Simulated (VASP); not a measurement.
# TiZn (R3m) in VASP: a series of runs

The runs below take TiZn through single point, with r2SCAN.

Program: VASP 6.6.1. These are calculated values, not measurements. Logs are shortened: lines on timing, memory, paths and dates and some standing lists are left out, and cuts for length are marked.

### 1 The cell of the first run

Symmetry: R3m, No. 160, trigonal system. The conventional cell has a = 4.418 Å, b = 4.418 Å, c = 5.410 Å, α = 90.00°, β = 90.00°, γ = 120.00°. Within 3.5 Å of Ti (site symmetry 3m) lie 8 Zn at 2.63 to 2.78 Å and 6 Ti at 3.12 Å. Zn (site symmetry 3m) has 8 Ti at 2.63 to 2.78 Å and 6 Zn at 3.12 Å within 3.5 Å.

### 2 Single point, r2SCAN

Contents of POSCAR:

```
TiZn
1.0
    3.1237475700      0.0000000000      0.0000000000
    0.0000000000      3.1237475700      0.0000000000
    0.0000000000      0.0000000000      3.1237475700
Ti Zn
1 1
Direct
    0.4861380380      0.4861380380      0.4861380380
    0.0000000000      0.0000000000      0.0000000000
```

Contents of INCAR.step1:

```
ALGO = Normal
EDIFF = 1E-4
ENCUT = 520
GGA = PE
ISMEAR = 0
LASPH = True
LCHARG = False
LREAL = False
LWAVE = True
NBANDS = 19
NELM = 100
PREC = Accurate
SIGMA = 0.15
```

Contents of INCAR.step2:

```
ALGO = Normal
EDIFF = 1E-6
ENCUT = 520
ISIF = 2
ISMEAR = 0
ISTART = 1
LASPH = True
LCHARG = False
LMIXTAU = True
LREAL = False
LWAVE = False
METAGGA = R2SCAN
NBANDS = 19
NELM = 100
PREC = Accurate
SIGMA = 0.15
```

Contents of KPOINTS:

```
k-points
0
Gamma
  16 16 16
```

Potentials or basis: VASP PAW PBE potentials, release 64 (Ti_sv, Zn).

Command:

```sh
> cat potpaw_PBE.64/Ti_sv/POTCAR potpaw_PBE.64/Zn/POTCAR > POTCAR
> cp INCAR.step1 INCAR
> mpirun -np 1 vasp_std > vasp.out
> cp INCAR.step2 INCAR
> mpirun -np 1 vasp_std > vasp.out
```

OUTCAR:

```text
EDIFF = 1E-6
   ENCUT = 520
   ISIF = 2
   ISMEAR = 0
   ISTART = 1
   LASPH = True
   LREAL = False
   METAGGA = R2SCAN
   NELM = 100
   PREC = Accurate

 ion  position               nearest neighbor table
   1  0.486  0.486  0.486-   2 2.63   2 2.68   2 2.68   2 2.68   2 2.73   2 2.73   2 2.73   2 2.78

   2  0.000  0.000  0.000-   1 2.63   1 2.68   1 2.68   1 2.68   1 2.73   1 2.73   1 2.73   1 2.78

  LATTYP: Found a simple cubic cell.
 ALAT       =     3.1237475700

  Lattice vectors:

 A1 = (   3.1237475700,   0.0000000000,   0.0000000000)
 A2 = (   0.0000000000,   3.1237475700,   0.0000000000)
 A3 = (   0.0000000000,   0.0000000000,   3.1237475700)

Analysis of symmetry for initial positions (statically):
=====================================================================
 Subroutine PRICEL returns:
 Original cell was already a primitive cell.

 Routine SETGRP: Setting up the symmetry group for a
 simple cubic supercell.

 Subroutine GETGRP returns: Found  6 space group operations
 (whereof  6 operations were pure point group operations)
 out of a pool of 48 trial point group operations.

The static configuration has the point symmetry C_3v.

Analysis of symmetry for dynamics (positions and initial velocities):
=====================================================================
 Subroutine PRICEL returns:
 Original cell was already a primitive cell.

 Routine SETGRP: Setting up the symmetry group for a
 simple cubic supercell.

 Subroutine GETGRP returns: Found  6 space group operations
 (whereof  6 operations were pure point group operations)
 out of a pool of 48 trial point group operations.

The dynamic configuration has the point symmetry C_3v.

 Subroutine INISYM returns: Found  6 space group operations
 (whereof  6 operations are pure point group operations),
 and found     1 'primitive' translations

----------------------------------------------------------------------------------------

                                     Primitive cell

  volume of cell :      30.4809

  direct lattice vectors                    reciprocal lattice vectors
     3.123747570  0.000000000  0.000000000     0.320128300  0.000000000  0.000000000
     0.000000000  3.123747570  0.000000000     0.000000000  0.320128300  0.000000000
     0.000000000  0.000000000  3.123747570     0.000000000  0.000000000  0.320128300

  length of vectors
     3.123747570  3.123747570  3.123747570     0.320128300  0.320128300  0.320128300

  position of ions in fractional coordinates (direct lattice)
     0.486138038  0.486138038  0.486138038
     0.000000000  0.000000000  0.000000000

  ion indices of the primitive-cell ions
   primitive index   ion index
                 1           1
                 2           2

----------------------------------------------------------------------------------------

 KPOINTS: k-points

Automatic generation of k-mesh.
 Grid dimensions read from file:
 generate k-points for:   16   16   16

 Generating k-lattice:

  Cartesian coordinates                     Fractional coordinates (reciprocal lattice)
     0.020008019  0.000000000  0.000000000     0.062500000  0.000000000  0.000000000
     0.000000000  0.020008019  0.000000000     0.000000000  0.062500000  0.000000000
     0.000000000  0.000000000  0.020008019     0.000000000  0.000000000  0.062500000

  Length of vectors
     0.020008019  0.020008019  0.020008019

  Shift w.r.t. Gamma in fractional coordinates (k-lattice)
     0.000000000  0.000000000  0.000000000

 Subroutine IBZKPT returns following result:
 ===========================================

 Found    417 irreducible k-points:

 Following reciprocal coordinates:
            Coordinates               Weight
  0.000000  0.000000  0.000000      1.000000
  0.062500  0.000000  0.000000      6.000000
  0.125000  0.000000  0.000000      6.000000
  0.187500  0.000000  0.000000      6.000000
  0.250000  0.000000  0.000000      6.000000
  0.312500  0.000000  0.000000      6.000000
[... 16 lines left out ...]
 -0.062500  0.437500  0.000000     12.000000
  0.500000  0.062500  0.000000     12.000000
 [... further k-points ...]
   k-points           NKPTS =    417   k-points in BZ     NKDIM =    417   number of bands    NBANDS=     19
   number of dos      NEDOS =    301   number of ions     NIONS =      2
   total plane-waves  NPLWV =  13824
   dimension x,y,z NGX =    24 NGY =   24 NGZ =   24
   dimension x,y,z NGXF=    48 NGYF=   48 NGZF=   48
   ions per type =               1   1
   NGX,Y,Z   is equivalent  to a cutoff of  12.77, 12.77, 12.77 a.u.
   NGXF,Y,Z  is equivalent  to a cutoff of  25.55, 25.55, 25.55 a.u.
 SYSTEM =  unknown system
   PREC   = accura    normal or accurate (medium, high low for compatibility)
   ISTART =      1    job   : 0-new  1-cont  2-samecut
   ICHARG =      0    charge: 1-file 2-atom 10-const
   ISPIN  =      1    spin polarized calculation?
   LNONCOLLINEAR =      F non collinear calculations
   LSORBIT =      F    spin-orbit coupling
   LASPH  =      T    aspherical Exc in radial PAW
   ENCUT  =  520.0 eV  38.22 Ry    6.18 a.u.   5.81  5.81  5.81*2*pi/ulx,y,z
   NELM   =    100;   NELMIN=  2; NELMDL=  0     # of ELM steps
   EDIFF  = 0.1E-05   stopping-criterion for ELM
   LREAL  =      F    real-space projection
   EDIFFG = 0.1E-04   stopping-criterion for IOM
   NSW    =      0    number of steps for IOM
   IBRION =     -1    ionic relax: 0-MD 1-quasi-New 2-CG
   NFREE  =      0    steps in history (QN), initial steepest desc. (CG)
   ISIF   =      2    stress and relaxation
   ISYM   =      2    0-nonsym 1-usesym 2-fastsym
   POTIM  = 0.5000    time-step for ionic-motion
   TEBEG  =    0.0;   TEEND  =   0.0 temperature during run
   PSTRESS=    0.0 pullay stress
   NELECT =      24.0000    total number of electrons
   NUPDOWN=      -1.0000    fix difference up-down
   EMIN   =  10.00;   EMAX   =-10.00  energy-range for DOS
   EFERMI =   0.00;   METHOD = LEGACY
   ISMEAR =     0;   SIGMA  =   0.15  broadening in eV -4-tet -1-fermi 0-gaus
   EFERMI_NEDOS =   21; number of points for ismear=-14 and -15
   IALGO  =     38    algorithm
   IMIX   =      4    mixing-type and parameters
     AMIX     =   0.40;   BMIX     =  1.00
     AMIX_MAG =   1.60;   BMIX_MAG =  1.00
  volume/ion in A,a.u.               =      15.24       102.85
  Fermi-wavevector in a.u.,A,eV,Ry     =   1.511713  2.856723 31.093065  2.285276
  Thomas-Fermi vector in A             =   2.621734
   LORBIT       =      0    0 simple, 1 ext, 2 COOP (PROOUT), +10 PAW based schemes
   METAGGA = R2SCAN    functional components
   LHFCALC =     F    Hartree Fock is set to
   AEXX    =    0.0000 exact exchange contribution
   IVDW    =     0    specifies the selected vdW correction
   LEPSILON=     F    determine dielectric tensor
   LRPA    =     F    only Hartree local field effects (RPA)
 non-spin polarized calculation
 Gauss-broadening in eV      SIGMA  =   0.15
  energy-cutoff  :      520.00
  volume of cell :       30.48
 maximum number of plane-waves:       840
   NGX = 11   NGY = 11   NGZ = 11

 number of electron      23.9999970 magnetization

 Free energy of the ion-electron system (eV)
  ---------------------------------------------------
  ext. energy  EPLUGINS =         0.00000000
  ---------------------------------------------------
  free energy    TOTEN  =       -22.30860996 eV

  energy without entropy =      -22.30204382  energy(sigma->0) =      -22.30532689

 E-fermi :   6.2271     XC(G=0): -12.9329

 val. band max:        6.1895175358   @ k =   0.5000   0.4375   0.0000
 cond. band min:       6.2291956577   @ k =  -0.4375   0.5000   0.0625
 fundamental gap:      0.0396781219
 Fermi energy:         6.2270849082

 k-point     1 :       0.0000    0.0000    0.0000
  band No.  band energies     occupation
      1     -53.1159      2.00000
      2     -28.2319      2.00000
      3     -28.2293      2.00000
      4     -28.2293      2.00000
      5      -2.7955      2.00000
      6      -1.5435      2.00000
[... 11 lines left out ...]
     18      12.9518      0.00000
     19      19.0530      0.00000

 k-point     2 :       0.0625    0.0000    0.0000
  band No.  band energies     occupation
      1     -53.1152      2.00000
      2     -28.2384      2.00000
      3     -28.2302      2.00000
      4     -28.2287      2.00000
      5      -2.7256      2.00000
      6      -1.5371      2.00000
[... 11 lines left out ...]
     18      13.1222      0.00000
     19      19.0052      0.00000

 k-point     3 :       0.1250    0.0000    0.0000
  band No.  band energies     occupation
      1     -53.1131      2.00000
      2     -28.2608      2.00000
      3     -28.2286      2.00000
      4     -28.2268      2.00000
      5      -2.5194      2.00000
      6      -1.5188      2.00000
[... 11 lines left out ...]
     18      13.5838      0.00000
     19      18.8651      0.00000

 k-point     4 :       0.1875    0.0000    0.0000
  band No.  band energies     occupation
      1     -53.1100      2.00000
      2     -28.2946      2.00000
      3     -28.2258      2.00000
      4     -28.2241      2.00000
      5      -2.1922      2.00000
      6      -1.4913      2.00000
[... 11 lines left out ...]
     18      14.2560      0.00000
     19      18.6452      0.00000

 k-point     5 :       0.2500    0.0000    0.0000
  band No.  band energies     occupation
      1     -53.1064      2.00000
      2     -28.3341      2.00000
      3     -28.2226      2.00000
      4     -28.2209      2.00000
      5      -1.8034      2.00000
      6      -1.4586      2.00000
[... 11 lines left out ...]
     18      15.0728      0.00000
     19      18.3730      0.00000

 k-point     6 :       0.3125    0.0000    0.0000
  band No.  band energies     occupation
      1     -53.1027      2.00000
      2     -28.3735      2.00000
      3     -28.2194      2.00000
      4     -28.2177      2.00000
      5      -1.5347      2.00000
      6      -1.4256      2.00000
[... 11 lines left out ...]
     18      15.9918      0.00000
     19      18.0926      0.00000

 k-point     7 :       0.3750    0.0000    0.0000
  band No.  band energies     occupation
      1     -53.0996      2.00000
      2     -28.4067      2.00000
      3     -28.2167      2.00000
      4     -28.2149      2.00000
      5      -1.4223      2.00000
      6      -1.3974      2.00000
[... 11 lines left out ...]
     18      16.9799      0.00000
     19      17.8690      0.00000

 k-point     8 :       0.4375    0.0000    0.0000
  band No.  band energies     occupation
      1     -53.0975      2.00000
      2     -28.4288      2.00000
      3     -28.2148      2.00000
      4     -28.2131      2.00000
      5      -1.3784      2.00000
      6      -1.3708      2.00000
[... 256 lines left out ...]
 k-point    20 :       0.3750    0.0625    0.0000
  band No.  band energies     occupation
      1     -53.0989      2.00000
      2     -28.4056      2.00000
      3     -28.2234      2.00000
      4     -28.2150      2.00000
      5      -1.4122      2.00000
      6      -1.3821      2.00000
[... 11 lines left out ...]
     18      17.0227      0.00000
     19      18.2664      0.00000

 k-point    21 :      -0.0625    0.3750    0.0000
  band No.  band energies     occupation
      1     -53.0989      2.00000
      2     -28.4056      2.00000
      3     -28.2234      2.00000
      4     -28.2150      2.00000
      5      -1.4120      2.00000
      6      -1.3824      2.00000
[... 11 lines left out ...]
     18      17.0224      0.00000
     19      18.2699      0.00000

 k-point    22 :       0.4375    0.0625    0.0000
  band No.  band energies     occupation
      1     -53.0968      2.00000
      2     -28.4277      2.00000
      3     -28.2215      2.00000
      4     -28.2132      2.00000
      5      -1.3786      2.00000
      6      -1.3476      2.00000
[... 11 lines left out ...]
     18      17.9470      0.00000
     19      18.4439      0.00000

 k-point    23 :      -0.0625    0.4375    0.0000
  band No.  band energies     occupation
      1     -53.0968      2.00000
      2     -28.4277      2.00000
      3     -28.2215      2.00000
      4     -28.2132      2.00000
      5      -1.3785      2.00000
      6      -1.3477      2.00000
[... 11 lines left out ...]
     18      17.9462      0.00000
     19      18.4432      0.00000

 k-point    24 :       0.5000    0.0625    0.0000
  band No.  band energies     occupation
      1     -53.0961      2.00000
      2     -28.4354      2.00000
      3     -28.2209      2.00000
      4     -28.2125      2.00000
      5      -1.3704      2.00000
      6      -1.3336      2.00000
[... 11 lines left out ...]
     18      18.4352      0.00000
     19      18.8947      0.00000

 [... further k-points ...]

------------------------ aborting loop because EDIFF is reached ----------------------------------------

  FORCE on cell =-STRESS in cart. coord.  units (eV):
  Direction    XX          YY          ZZ          XY          YZ          ZX
  --------------------------------------------------------------------------------------
  -------------------------------------------------------------------------------------
  Total        0.0910655      0.0910655      0.0910655      0.0257235      0.0257235      0.0257235
  in kB        4.7867064      4.7867064      4.7867064      1.3521130      1.3521130      1.3521130
  external PRESSURE =       4.7867064 kB  Pullay stress =       0.0000000 kB

 VOLUME and BASIS-vectors are now :
 -----------------------------------------------------------------------------
  energy-cutoff  :      520.00
  volume of cell :       30.48
      direct lattice vectors                 reciprocal lattice vectors
     3.123747570  0.000000000  0.000000000     0.320128300  0.000000000  0.000000000
     0.000000000  3.123747570  0.000000000     0.000000000  0.320128300  0.000000000
     0.000000000  0.000000000  3.123747570     0.000000000  0.000000000  0.320128300

 POSITION                                       TOTAL-FORCE (eV/Angst)
 -----------------------------------------------------------------------------------
      1.51857      1.51857      1.51857         0.246605      0.246605      0.246605
      0.00000      0.00000      0.00000        -0.246605     -0.246605     -0.246605
 -----------------------------------------------------------------------------------
    total drift:                                0.000366      0.000366      0.000370

  FREE ENERGIE OF THE ION-ELECTRON SYSTEM (eV)
  ---------------------------------------------------
  free  energy   TOTEN  =       -22.3086099625 eV

  energy  without entropy=      -22.3020438242  energy(sigma->0) =      -22.30532689
```

Wall time 2.9 min (1 thread of Intel Xeon 6975P-C (Granite Rapids), shared host); peak memory 0.35 GiB.

What came out:

* Free energy: -22.3086 eV
* Pressure: 0.5 GPa
* Largest force: 0.427 eV/Å
* Band gap on the k mesh: zero (bands 12 and 13 overlap by 0.27 eV)

Forces in eV/Å, atoms in the order of the input:
```
Ti   0.247  0.247  0.247
Zn  -0.247 -0.247 -0.247
```

Caveat: the cell differs from its parent crystal (all Ti atoms moved +0.075 Å, as atom 1 towards its neighbour atom 2 (Zn) at 2.705 Å); the PAW data sets were made with another functional, which shifts forces and pressure a little.

### 3 Single point, r2SCAN

Changes to POSCAR since step 2:

```diff
@@ -8,3 +8,3 @@
 Direct
-    0.4861380380      0.4861380380      0.4861380380
+    0.5092413080      0.5092413080      0.5092413080
     0.0000000000      0.0000000000      0.0000000000
```

Contents of INCAR.step1:

```
ALGO = Normal
EDIFF = 1E-4
ENCUT = 520
GGA = PE
ISMEAR = 0
LASPH = T
LCHARG = F
LREAL = F
LWAVE = T
NBANDS = 19
NELM = 100
PREC = Accurate
SIGMA = 0.15
```

Contents of INCAR.step2:

```
ALGO = Normal
EDIFF = 1E-7
ENCUT = 520
ISIF = 2
ISMEAR = 0
ISTART = 1
LASPH = T
LCHARG = T
LELF = T
LMIXTAU = T
LREAL = F
LVHAR = T
LWAVE = F
METAGGA = R2SCAN
NBANDS = 19
NELM = 100
PREC = Accurate
SIGMA = 0.15
```

KPOINTS is that of step 2.

Potentials or basis: VASP PAW PBE potentials, release 64 (Ti_sv, Zn).

Command:

```sh
> cat potpaw_PBE.64/Ti_sv/POTCAR potpaw_PBE.64/Zn/POTCAR > POTCAR
> cp INCAR.step1 INCAR
> mpirun -np 1 vasp_std > vasp.out
> cp INCAR.step2 INCAR
> mpirun -np 1 vasp_std > vasp.out
```

Run time: 3.4 min. Hardware: 1 thread of Intel Xeon 6975P-C (Granite Rapids), shared host; peak memory 0.35 GiB.

Results (log left out):

```yaml
Free_energy: -22.3175 eV
Pressure: 0.3 GPa
Largest_force: 0.283 eV/Å
Band_gap_on_the_k_mesh: zero (bands 12 and 13 overlap by 0.28 eV)
```

Forces in eV/Å, atoms in the order of the input:
```
Ti  -0.163 -0.163 -0.163
Zn   0.163  0.163  0.163
```

Stress tensor (GPa, compression positive):
```
0.35 0.06 0.06
0.06 0.35 0.06
0.06 0.06 0.35
```

Levels at points of the mesh, in eV from the Fermi level:
```csv
k point,band 10,band 11,band 12,band 13,band 14,band 15
"(0.00, 0.00, 0.00)",-7.22,-0.63,-0.63,2.43,2.44,2.44
"(0.50, 0.00, 0.00)",-4.83,-4.53,-0.46,0.74,0.74,2.43
"(0.50, 0.50, 0.00)",-3.87,-0.94,-0.93,-0.26,1.66,1.66
"(0.50, 0.50, 0.50)",-2.40,-2.40,-2.40,2.34,3.07,3.07
```

Caveat: the cell differs from its parent crystal (all Ti atoms moved -0.050 Å, as atom 1 towards its neighbour atom 2 (Zn) at 2.705 Å); the PAW data sets were made with another functional, which shifts forces and pressure a little.

The gap in the log of VASP goes by the Fermi energy; the results here count the filled bands.